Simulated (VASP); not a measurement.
**TaSeS: equation of state with PBE**

TaSeS:

```
Ta Se S
1.0
     3.43333    0.00000    0.00000
    -1.71666    2.97335    0.00000
     0.00000    0.00000    6.39995
Ta Se S
1 1 1
Direct
  0.00000 0.00000 0.01060
  0.66667 0.33333 0.74391
  0.33333 0.66667 0.24549
```

The cell comes from a database or a generator and needn't be the stable form of this composition.

| Quantity | Value |
| --- | --- |
| Program | VASP 6.6.1 |
| Task | equation of state |
| Functional | PBE |
| Potentials or basis | VASP PAW PBE potentials, release 64 (Ta_pv, Se, S) |
| Cutoff | 520 eV |
| k mesh | 9 × 9 × 4 |
| Occupations | fermi-dirac, width 0.05 eV |
| Spin | no spin polarisation |

```yaml
Equilibrium_volume: 21.73 Å³/atom
Bulk_modulus_at_fixed_shape_and_positions: 112 GPa
Pressure_derivative_of_the_bulk_modulus: 4.2
```

Energy against volume, from the lowest point:
| volume (Å³/atom) | energy (meV/atom) |
| --- | --- |
| 20.471 | 28.30 |
| 20.907 | 11.65 |
| 21.342 | 2.47 |
| 21.778 | 0.00 |
| 22.213 | 3.59 |
| 22.649 | 12.61 |
| 23.085 | 26.53 |

All runs of the series together: 5.8 min on 1 thread of Intel(R) Xeon(R) Platinum 8488C (Sapphire Rapids), with other jobs on the host.

Caveat: the cell was scaled at fixed shape and fractional positions, which overstates the stiffness of a crystal with free parameters, most of all of layers and chains; this functional lacks dispersion, which binds the layers, so the pressure and a relaxed spacing across them are unreliable. Spin-orbit coupling is left out, which matters for the levels of Ta.
